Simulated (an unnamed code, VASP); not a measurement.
# BN in two plane-wave programs

One calculation is typed for both programs; each brings its own data sets. How far apart do they land? The cell is taken from a series of runs on this material, whose earlier steps may have relaxed, scaled, displaced or heated it; both programs get it as it stands.

Method: plane waves, with VASP 6.6.1 beside it; PBE, in the unnamed code.

## 1. The structure

Symmetry: I-4m2, No. 119, tetragonal system. Conventional cell: a = 2.567 Å, b = 2.567 Å, c = 3.588 Å, α = 90.00°, β = 90.00°, γ = 90.00°. Nearest to B lie 4 N at 1.57 Å. Nearest to N lie 4 B at 1.57 Å. Farther neighbours and most contacts between anions are not listed.

## 2. The unnamed code: zone-centre phonons, PBE

The unnamed code runs on its PAW soft_1 files.

Second derivatives magnify differences that forces hide, and they need a tight electronic threshold.

Contents of input.yaml:

```yaml
crystal:
  lattice:
    - [0.0, 1.8153560232, 1.7939224001]
    - [1.8153560232, 0.0, 1.7939224001]
    - [1.8153560232, 1.8153560232, 0.0]
  atoms:
    - { symbol: B, position: [0.0, 0.0, 0.0] }
    - { symbol: "N", position: [0.25, 0.25, 0.25] }
kpoints:
  mp_grid: { grid: [12, 12, 12] }
hamiltonian:
  xc: pbe
  pseudopotentials: { kind: paw, paw: { folder: soft_1 } }
scf:
  occupations: { method: fixed }
output:
  eigenvalues: true
phonons:
  method: dfpt
  dielectric: true
  rigid_motions: translations
```

Command:

```console
$ dft run input.yaml --threads 4 --pin off --max-ram 10240MiB --backend cpu --events-out ev --progress --plain --runs-dir out
```

Numbers of over 12 decimals in the logs are rounded to 6 here.

The log of the run:

```text
Engine: dft, x86_64-unknown-linux-gnu
Pseudopotentials: kind: paw
Pseudopotential: B, paw, valence charge 3, recommended cutoff 420 eV (normal), soft_1/B.paw
Pseudopotential: N, paw, valence charge 5, recommended cutoff 420 eV (normal), soft_1/N.paw
Functional definition: PBE
  parameter kappa = 0.804
  parameter beta = 0.066725
  exchange = pbe_x(kappa = kappa, mu = beta*pi^2/3)
  correlation = pbe_c(beta = beta)
Crystal: 2 atoms, lattice volume = 11.824 Å³
Basis set: ecut = 420 eV, 257 PW (Γ), exchange–correlation on 36×36×36 points (8 copies of the dense FFT grid, shifted against one another)
Bands: 8, of which v1, the nominal top of the filled ones, is band 4 counted from 1 (3 counted from 0)
Symmetry: 8 space group operations
k-points: 868 of 1728 (irreducible under 1 space group operation, time reversal used)
Non-local potential: B, projectors of the file, l = 0: 2, l = 1: 2, l = 2: 1
Non-local potential: N, projectors of the file, l = 0: 2, l = 1: 2, l = 2: 1
PAW form: soft (Blöchl's): semilocal exchange-correlation on the pseudo side does not see the compensation charge
PAW one-centre angular grid: B, 110 points (default); XC on 64 Gauss nodes
PAW one-centre angular grid: N, 110 points (default); XC on 64 Gauss nodes
Initial density: superposition of atomic densities (chi_scale 0.1, normalization cell, long waves kept (reshape's long-wave potential 0.00 eV rms))
Initial wavefunctions: pseudopotential atomic-orbital guess
Functional: x = pbe(κ = 0.804, μ = 0.219515), c = pbe(β = 0.066725)
SCF iter   1: F=—  HF=-542.928286 eV  |F-HF|=—  |Δ(HF+E_count)|=         —  Δρ=1.45e-1  dr2=2.02e0  ethr=3.10e-3  ⟨swp⟩=3.9  Hψ=39194  notcnv=0  defer=1522
preconditioner: auto → none  [insulator: Δε(μ)=5.529 eV  Ē_g=20.306 eV  n_scr=0 (ndim 8)  ℏωp=30.5 eV  f_vac=0.000  ε∞_Penn≈3.3]
SCF iter   2: F=—  HF=-542.332335 eV  |F-HF|=—  |Δ(HF+E_count)|=   5.96e-1  Δρ=6.42e-2  dr2=2.66e-1  ethr=3.10e-3  ⟨swp⟩=2.0  Hψ=20482  notcnv=0  defer=195
SCF iter   3: F=—  HF=-542.280631 eV  |F-HF|=—  |Δ(HF+E_count)|=   5.17e-2  Δρ=2.32e-2  dr2=3.80e-2  ethr=3.10e-3  ⟨swp⟩=3.0  Hψ=11416  notcnv=0  defer=1515
SCF iter   4: F=—  HF=-542.277339 eV  |F-HF|=—  |Δ(HF+E_count)|=   3.29e-3  Δρ=2.98e-3  dr2=3.71e-4  ethr=4.75e-4  ⟨swp⟩=3.0  Hψ=12171  notcnv=0  defer=1717
SCF iter   5: F=—  HF=-542.277481 eV  |F-HF|=—  |Δ(HF+E_count)|=   1.42e-4  Δρ=2.82e-4  dr2=4.55e-6  ethr=4.64e-6  ⟨swp⟩=3.0  Hψ=11677  notcnv=0  defer=1733
SCF iter   6: F=—  HF=-542.277480 eV  |F-HF|=—  |Δ(HF+E_count)|=   3.95e-7  Δρ=1.89e-5  dr2=1.06e-8  ethr=5.68e-8  ⟨swp⟩=2.8  Hψ=10958  notcnv=0  defer=37
SCF iter   7: F=—  HF=-542.277480 eV  |F-HF|=—  |Δ(HF+E_count)|=   2.72e-8  Δρ=2.09e-6  dr2=4.27e-10  ethr=1.32e-10  ⟨swp⟩=2.0  Hψ=10395  notcnv=0
SCF iter   8: F=-542.277480 eV  HF=-542.277480 eV  |F-HF|=5.68e-13  |Δ(HF+E_count)|=  8.54e-11  Δρ=1.03e-7  dr2=6.71e-13  ethr=1.25e-12  ⟨swp⟩=6.5  Hψ=35272  notcnv=0
SCF 1 converged in 8 iterations: F = -542.277480 eV  dr2 = 6.71e-13
  greatest PAW one-centre occupation: 0.789 electrons in one spin orbital (limit 2), on the N atom at site 1 (counted from 0), in its partial waves of l = 0
NSCF: frozen V_eff on 3 k-points
DFPT response loops at Γ: preconditioner auto → none (the input reference at scf.mixing.eps_inf says where Resta's filter doesn't serve); β = 0.50; Broyden in place of MSR1
SCF converged after 8 iterations
Free energy (F): -542.277480 eV
Harris-Foulkes:  -542.277480 eV  (|F-HF|=5.68e-13)
Internal energy: -542.277480 eV  (E = F + TS)
E sigma→0 (E₀):  -542.277480 eV
Fermi energy:    11.228532 eV
--- Per-component energies (eV) ---
  E_band       = 26.265662
  E_kinetic    = 183.569059
  E_local      = -158.947896  (includes V_loc(G=0)·N_el)
  E_nonlocal   = 42.173081
  E_hartree    = 49.052554
  E_xc         = -93.207259
  E_vxc        = -115.262965  (∫ρ·V_xc dr)
  E_paw        = -206.661865  (= ΣΔE_a)
  E_vpaw       = -23.371670  (= ΣTr[D̂ρ^β])
  E_aug_tail   = 0.000954  (compensation charges beyond the density's cutoff)
  E_ewald      = -358.256107
  E_smearing   = -0.000000  (= −TS)
  E_closure    = 0.000000  (closes the sum)
  Σ components = -542.277480   (vs F -542.277480, Δ=0.00e0)
--- Band table (eV; the first three rows and the last of 868) ---
  k-point 0: bands = ["-9.0683", "11.1133", "11.1133", "11.2285", "19.9167", "20.0009", "20.0009", "21.4539"]
  k-point 1: bands = ["-8.8992", "10.2376", "10.9285", "11.0172", "20.1334", "20.2623", "20.2721", "22.0233"]
  k-point 2: bands = ["-8.3984", "8.1426", "10.4785", "10.5869", "20.4589", "20.8869", "20.8967", "23.3613"]
  k-point 867: bands = ["-4.8535", "0.4744", "9.1222", "9.3020", "21.2092", "21.7955", "21.9862", "26.3965"]
--- Phonons (Γ-DFPT): 4 representative perturbations + reference, on 868 of 1728 k-points (Σ response iterations 12) ---
  k mesh reduced under 1 symmetry operation, with k and −k counted as one. Each operation leaves every solved perturbation unchanged. A smaller set is not considered because the run solves the response to a homogeneous field
  ASR residual: 4.361e-5 → 0.000e0 eV/Å²; symmetrization residual: 6.171e-7 eV/Å²
  ASR residual per site (eV/Å²): 1.02e-6 4.36e-5
  Γ frequencies (cm⁻¹): 0.00 0.00 0.00 1030.77 1030.77 1038.04
  ε∞ (high-frequency dielectric tensor):
        4.627719     0.000000     0.000000
        0.000000     4.627719    -0.000000
        0.000000     0.000000     4.572027
  ε⁰ (static dielectric tensor: ions relaxed, cell fixed):
        6.999659    -0.000000     0.000000
       -0.000000     6.999659    -0.000000
        0.000000     0.000000     6.831486
  ε⁰ − ε∞ (ionic part):
        2.371940    -0.000000     0.000000
       -0.000000     2.371940     0.000000
        0.000000     0.000000     2.259459
  softest optical mode at Γ: 1030.77 cm⁻¹; the repairs (sum rule, projections) moved no ω² at Γ by more than (0.97 cm⁻¹)²
  Born effective charges Z* (e; rows j = field, columns β = displacement):
    site 0:
         1.92217   -0.00000    0.00000
        -0.00000    1.92217   -0.00000
         0.00000    0.00000    1.88927
    site 1:
        -1.92217    0.00000   -0.00000
         0.00000   -1.92217    0.00000
         0.00000   -0.00000   -1.88927
  Z* charge neutrality: 1.650e-6 e pre-enforcement
  k-mesh period / interband length: 30.6 Å / 1.30 Å = 23.55 at k = (0.0000, 0.0000, 0.0000), direct gap 8.688 eV — 14 or more, which is no proof of convergence
  optical modes at Γ without the LO–TO term, one row a degenerate level:
      ω (cm⁻¹)  modes    IR ((D/Å)²/amu)
       1030.77      2            27.9417
       1038.04      1            13.4967
  optical modes at Γ + LO–TO along q̂ = [1.0000, 0.0000, 0.0000]:
      ω (cm⁻¹)  modes    IR ((D/Å)²/amu)
       1030.77      1            13.9709
       1038.04      1            13.4967
       1267.70      1            13.9709
  optical modes at Γ + LO–TO along q̂ = [0.0000, 1.0000, 0.0000]:
      ω (cm⁻¹)  modes    IR ((D/Å)²/amu)
       1030.77      1            13.9709
       1038.04      1            13.4967
       1267.70      1            13.9709
  optical modes at Γ + LO–TO along q̂ = [0.0000, 0.0000, 1.0000]:
      ω (cm⁻¹)  modes    IR ((D/Å)²/amu)
       1030.77      2            27.9417
       1268.87      1            13.4967
```

Elapsed: 41 s, on 4 threads of Intel Xeon at 2.50GHz (Skylake/Cascade Lake), shared host; peak memory 0.59 GiB.

(Continued in part 2 of 2.)

[Lines on the potential files, build, host, timing and source positions are cut from VASP's logs without a mark.]

[Logs are printed without paths, hosts, clocks, repeated set-up lines and the standing remarks that a program may print on its own settings, such as how far it seeks lower states.]

[Hosts, paths, dates, database ids (printed as entryN), source tags and the programs' standing remarks are cut or masked in the printed files.]

[VASP runs that did not converge can be left out without a line of their own.]
